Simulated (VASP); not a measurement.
# Mn3SnN (Pm-3m) in VASP: single point with PBEsol+D3(BJ)+U

Aim: the single point of Mn3SnN with PBEsol+D3(BJ)+U.

Everything below comes from runs of VASP 6.6.1. Logs are shortened: lines on timing, memory, paths and dates and some standing lists are left out, and cuts for length are marked.

**1. The cell of the first run**

It takes space group Pm-3m (No. 221, cubic). Conventional cell: a = 3.879 Å, b = 3.879 Å, c = 3.879 Å, α = 90.00°, β = 90.00°, γ = 90.00°. Within 2.6 Å of Mn (site symmetry 4/mmm) lie 2 N at 1.94 Å. Within 3.6 Å of Sn (site symmetry m-3m) lie 12 Mn at 2.74 Å and 8 N at 3.36 Å. N (site symmetry m-3m) has 6 Mn at 1.94 Å within 2.6 Å.

**2. Single point, PBEsol+D3(BJ)+U, collinear spin, ferromagnetic start**

POSCAR reads:

```
Mn3SnN
1.0
    3.8789410000      0.0000000000      0.0000000000
    0.0000000000      3.8789410000      0.0000000000
    0.0000000000      0.0000000000      3.8789410000
Mn Sn N
3 1 1
Direct
    0.0000000000      0.5000000000      0.5000000000
    0.5000000000      0.5000000000      0.0000000000
    0.5000000000      0.0000000000      0.5000000000
    0.0000000000      0.0000000000      0.0000000000
    0.5000000000      0.5000000000      0.5000000000
```

INCAR.step1 reads:

```
SYSTEM = Mn3SnN
PREC = Accurate
ENCUT = 520
EDIFF = 1E-7
ISMEAR = -1
SIGMA = 0.05
LREAL = .False.
LASPH = .True.
NELM = 150
ALGO = Normal
ISIF = 2
LWAVE = .False.
LCHARG = .True.
ISPIN = 2
MAGMOM = 4 4 4 0 0
LMAXMIX = 4
LDAU = .True.
LDAUTYPE = 2
LDAUL = 2 -1 -1
LDAUU = 3 0 0
LDAUJ = 0 0 0
LDAUPRINT = 1
GGA = PS
IVDW = 12
NBANDS = 41
```

KPOINTS.step1 reads:

```
regular mesh
0
Gamma
  7 7 7
  0 0 0
```

INCAR.step2 reads:

```
SYSTEM = Mn3SnN
PREC = Accurate
ENCUT = 520
EDIFF = 1E-7
ISMEAR = -5
SIGMA = 0.05
LREAL = .False.
LASPH = .True.
NELM = 150
ALGO = Normal
ISIF = 2
LWAVE = .False.
LCHARG = .False.
ISPIN = 2
MAGMOM = 4 4 4 0 0
LORBIT = 11
LMAXMIX = 4
LDAU = .True.
LDAUTYPE = 2
LDAUL = 2 -1 -1
LDAUU = 3 0 0
LDAUJ = 0 0 0
LDAUPRINT = 1
GGA = PS
IVDW = 12
NBANDS = 41
NEDOS = 2001
ICHARG = 11
```

KPOINTS.step2 reads:

```
regular mesh
0
Gamma
  11 11 11
  0 0 0
```

Potentials or basis: VASP PAW PBE potentials, release 64 (Mn_pv, Sn_d, N).

On the command line:

```sh
$ cat potpaw_PBE.64/Mn_pv/POTCAR potpaw_PBE.64/Sn_d/POTCAR potpaw_PBE.64/N/POTCAR > POTCAR
$ cp INCAR.step1 INCAR
$ cp KPOINTS.step1 KPOINTS
$ mpirun -np 1 vasp_std > vasp.out
$ cp INCAR.step2 INCAR
$ cp KPOINTS.step2 KPOINTS
$ mpirun -np 1 vasp_std > vasp.out
```

OUTCAR:

```text
SYSTEM = Mn3SnN
   PREC = Accurate
   ENCUT = 520
   EDIFF = 1E-7
   ISMEAR = -5
   LREAL = .False.
   LASPH = .True.
   NELM = 150
   ISIF = 2
   ISPIN = 2
   LORBIT = 11
   GGA = PS
   IVDW = 12
   ICHARG = 11
 IVDW          = 12

 ion  position               nearest neighbor table
   1  0.000  0.500  0.500-   5 1.94   5 1.94   4 2.74   2 2.74   2 2.74   4 2.74   3 2.74   4 2.74
                             4 2.74   2 2.74   3 2.74   3 2.74   2 2.74   3 2.74
   2  0.500  0.500  0.000-   5 1.94   5 1.94   4 2.74   1 2.74   1 2.74   3 2.74   3 2.74   3 2.74
                             4 2.74   3 2.74   1 2.74   4 2.74   1 2.74   4 2.74
   3  0.500  0.000  0.500-   5 1.94   5 1.94   4 2.74   1 2.74   2 2.74   4 2.74   1 2.74   2 2.74
                             2 2.74   2 2.74   1 2.74   4 2.74   4 2.74   1 2.74
   4  0.000  0.000  0.000-   1 2.74   2 2.74   3 2.74   1 2.74   3 2.74   1 2.74   2 2.74   1 2.74
                             2 2.74   3 2.74   3 2.74   2 2.74
   5  0.500  0.500  0.500-   1 1.94   2 1.94   3 1.94   2 1.94   3 1.94   1 1.94

  LATTYP: Found a simple cubic cell.
 ALAT       =     3.8789410000

  Lattice vectors:

 A1 = (   3.8789410000,   0.0000000000,   0.0000000000)
 A2 = (   0.0000000000,   3.8789410000,   0.0000000000)
 A3 = (   0.0000000000,   0.0000000000,   3.8789410000)

Analysis of symmetry for initial positions (statically):
=====================================================================
 Subroutine PRICEL returns:
 Original cell was already a primitive cell.

 Routine SETGRP: Setting up the symmetry group for a
 simple cubic supercell.

 Subroutine GETGRP returns: Found 48 space group operations
 (whereof 48 operations were pure point group operations)
 out of a pool of 48 trial point group operations.

The static configuration has the point symmetry O_h .

Analysis of symmetry for dynamics (positions and initial velocities):
=====================================================================
 Subroutine PRICEL returns:
 Original cell was already a primitive cell.

 Routine SETGRP: Setting up the symmetry group for a
 simple cubic supercell.

 Subroutine GETGRP returns: Found 48 space group operations
 (whereof 48 operations were pure point group operations)
[... 259 lines left out ...]
  o =  0.6866  v =  0.0000  0.0000  0.5000  0.0000  0.8660  0.0000  0.0000  0.0000  0.0000  0.0000      0.0000  0.0000  0.0000  0.0000  0.0000  0.0000  0.0000  0.0000  0.0000  0.0000
  o =  0.8768  v =  0.0000  0.0000  0.0000  1.0000 -0.0000  0.0000  0.0000  0.0000  0.0000  0.0000      0.0000  0.0000  0.0000  0.0000  0.0000  0.0000  0.0000  0.0000  0.0000  0.0000
  o =  0.8933  v =  0.0000  0.0000 -0.8660  0.0000  0.5000  0.0000  0.0000  0.0000  0.0000  0.0000      0.0000  0.0000  0.0000  0.0000  0.0000  0.0000  0.0000  0.0000  0.0000  0.0000
  o =  0.9125  v =  1.0000  0.0000  0.0000  0.0000  0.0000  0.0000  0.0000  0.0000  0.0000  0.0000      0.0000  0.0000  0.0000  0.0000  0.0000  0.0000  0.0000  0.0000  0.0000  0.0000
  o =  0.9125  v =  0.0000  1.0000  0.0000  0.0000 -0.0000  0.0000  0.0000  0.0000  0.0000  0.0000      0.0000  0.0000  0.0000  0.0000  0.0000  0.0000  0.0000  0.0000  0.0000  0.0000

 number of electron      57.9999916 magnetization       9.9510855

 Free energy of the ion-electron system (eV)
  ---------------------------------------------------
  ext. energy  EPLUGINS =         0.00000000
  ---------------------------------------------------
  free energy    TOTEN  =       -35.25991792 eV

  energy without entropy =      -35.25991792  energy(sigma->0) =      -35.25991792

 E-fermi :  11.8619     XC(G=0): -13.2726

 val. band max:       11.9085019480   @ k =   0.1818   0.0000   0.0000
 cond. band min:      11.7296115527   @ k =   0.4545   0.2727   0.2727
 fundamental gap:     -0.1788903953
 Fermi energy:        11.8619059054

 spin component 1

 k-point     1 :       0.0000    0.0000    0.0000
  band No.  band energies     occupation
      1     -38.1667      1.00000
      2     -38.1667      1.00000
      3     -38.1667      1.00000
      4     -38.0687      1.00000
      5     -38.0687      1.00000
      6     -38.0687      1.00000
[... 2105 lines left out ...]
     40      19.9680      0.00000
     41      20.1460      0.00000

 [... further k-points ...]

------------------------ aborting loop because EDIFF is reached ----------------------------------------

 Edisp (eV)   -1.70347

 E8    (eV) :    -1.1428

  FORCE on cell =-STRESS in cart. coord.  units (eV):
  Direction    XX          YY          ZZ          XY          YZ          ZX
  --------------------------------------------------------------------------------------
  -------------------------------------------------------------------------------------
  Total       8.77046     8.77046     8.77046     0.00000     0.00000    -0.00000
  in kB     240.76516   240.76516   240.76516     0.00000     0.00000    -0.00000
  external pressure =      240.77 kB  Pullay stress =        0.00 kB

 VOLUME and BASIS-vectors are now :
 -----------------------------------------------------------------------------
  energy-cutoff  :      520.00
  volume of cell :       58.36
      direct lattice vectors                 reciprocal lattice vectors
     3.878941000  0.000000000  0.000000000     0.257802323  0.000000000  0.000000000
     0.000000000  3.878941000  0.000000000     0.000000000  0.257802323  0.000000000
     0.000000000  0.000000000  3.878941000     0.000000000  0.000000000  0.257802323

 POSITION                                       TOTAL-FORCE (eV/Angst)
 -----------------------------------------------------------------------------------
      0.00000      1.93947      1.93947         0.000000      0.000000      0.000000
      1.93947      1.93947      0.00000         0.000000      0.000000      0.000000
      1.93947      0.00000      1.93947         0.000000      0.000000      0.000000
      0.00000      0.00000      0.00000         0.000000      0.000000      0.000000
      1.93947      1.93947      1.93947         0.000000      0.000000      0.000000
 -----------------------------------------------------------------------------------
    total drift:                                0.000000      0.000000     -0.000000

  FREE ENERGIE OF THE ION-ELECTRON SYSTEM (eV)
  ---------------------------------------------------
  free  energy   TOTEN  =       -36.9633850247 eV

  energy  without entropy=      -36.9633850247  energy(sigma->0) =      -36.96338502

 total charge

# of ion       s       p       d       tot
------------------------------------------
    1        0.322   6.347   5.221  11.890
    2        0.322   6.347   5.221  11.890
    3        0.322   6.347   5.221  11.890
    4        1.167   1.438  10.079  12.684
    5        1.229   2.567   0.000   3.796
--------------------------------------------------
tot          3.360  23.047  25.741  52.148

 magnetization (x)

# of ion       s       p       d       tot
------------------------------------------
    1        0.023   0.014   3.290   3.327
    2        0.023   0.014   3.290   3.327
    3        0.023   0.014   3.290   3.327
    4        0.040  -0.204  -0.004  -0.167
    5       -0.018  -0.037   0.000  -0.055
--------------------------------------------------
tot          0.091  -0.198   9.866   9.759
```

OUTCAR.step1:

```text
SYSTEM = Mn3SnN
   PREC = Accurate
   ENCUT = 520
   EDIFF = 1E-7
   ISMEAR = -1
   LREAL = .False.
[... 2121 lines left out ...]
      1.93947      0.00000      1.93947         0.000000      0.000000      0.000000
      0.00000      0.00000      0.00000         0.000000      0.000000      0.000000
      1.93947      1.93947      1.93947         0.000000      0.000000      0.000000
 -----------------------------------------------------------------------------------
    total drift:                                0.000000      0.000000     -0.000000

  FREE ENERGIE OF THE ION-ELECTRON SYSTEM (eV)
  ---------------------------------------------------
  free  energy   TOTEN  =       -36.9699266883 eV

  energy  without entropy=      -36.9437805102  energy(sigma->0) =      -36.95685360
```

It took 1.8 min on 1 thread of Intel Xeon 6975P-C (Granite Rapids), shared host; peak memory 0.32 GiB.

Results:

| Item | Value |
| --- | --- |
| Net moment | 9.95 μB per cell |
| Site moments | Mn +3.33; Sn -0.17; N -0.06 μB |
| Valence electrons inside the program's atomic spheres | Mn 11.89; Sn 12.68; N 3.80 |
| Dispersion energy per atom | -0.341 eV |

Levels at points of the mesh, in eV from the Fermi level:
Spin up:
| k point | band 32 | band 33 | band 34 | band 35 | band 36 | band 37 |
| --- | --- | --- | --- | --- | --- | --- |
| (0.00, 0.00, 0.00) | -2.29 | -2.29 | 0.28 | 0.28 | 0.28 | 0.55 |
Spin down:
| k point | band 22 | band 23 | band 24 | band 25 | band 26 | band 27 |
| --- | --- | --- | --- | --- | --- | --- |
| (0.00, 0.00, 0.00) | -1.50 | -1.50 | -1.50 | 0.32 | 0.32 | 0.32 |

Eigenvalues of the final occupation matrices:
```csv
site,spin,trace,eigenvalues
site 1 d,1,4.28,0.69 0.88 0.89 0.91 0.91
site 1 d,2,0.97,0.14 0.14 0.22 0.22 0.26
site 2 d,1,4.28,0.69 0.88 0.89 0.91 0.91
site 2 d,2,0.97,0.14 0.14 0.22 0.22 0.26
site 3 d,1,4.28,0.69 0.88 0.89 0.91 0.91
site 3 d,2,0.97,0.14 0.14 0.22 0.22 0.26
```

Caveat: three body term missing; the PAW data sets were made with another functional, which shifts forces and pressure a little; spin-orbit coupling is left out, which moves the levels of the heavy elements; the run started ferromagnetic, and an antiferromagnetic order may lie lower in energy.
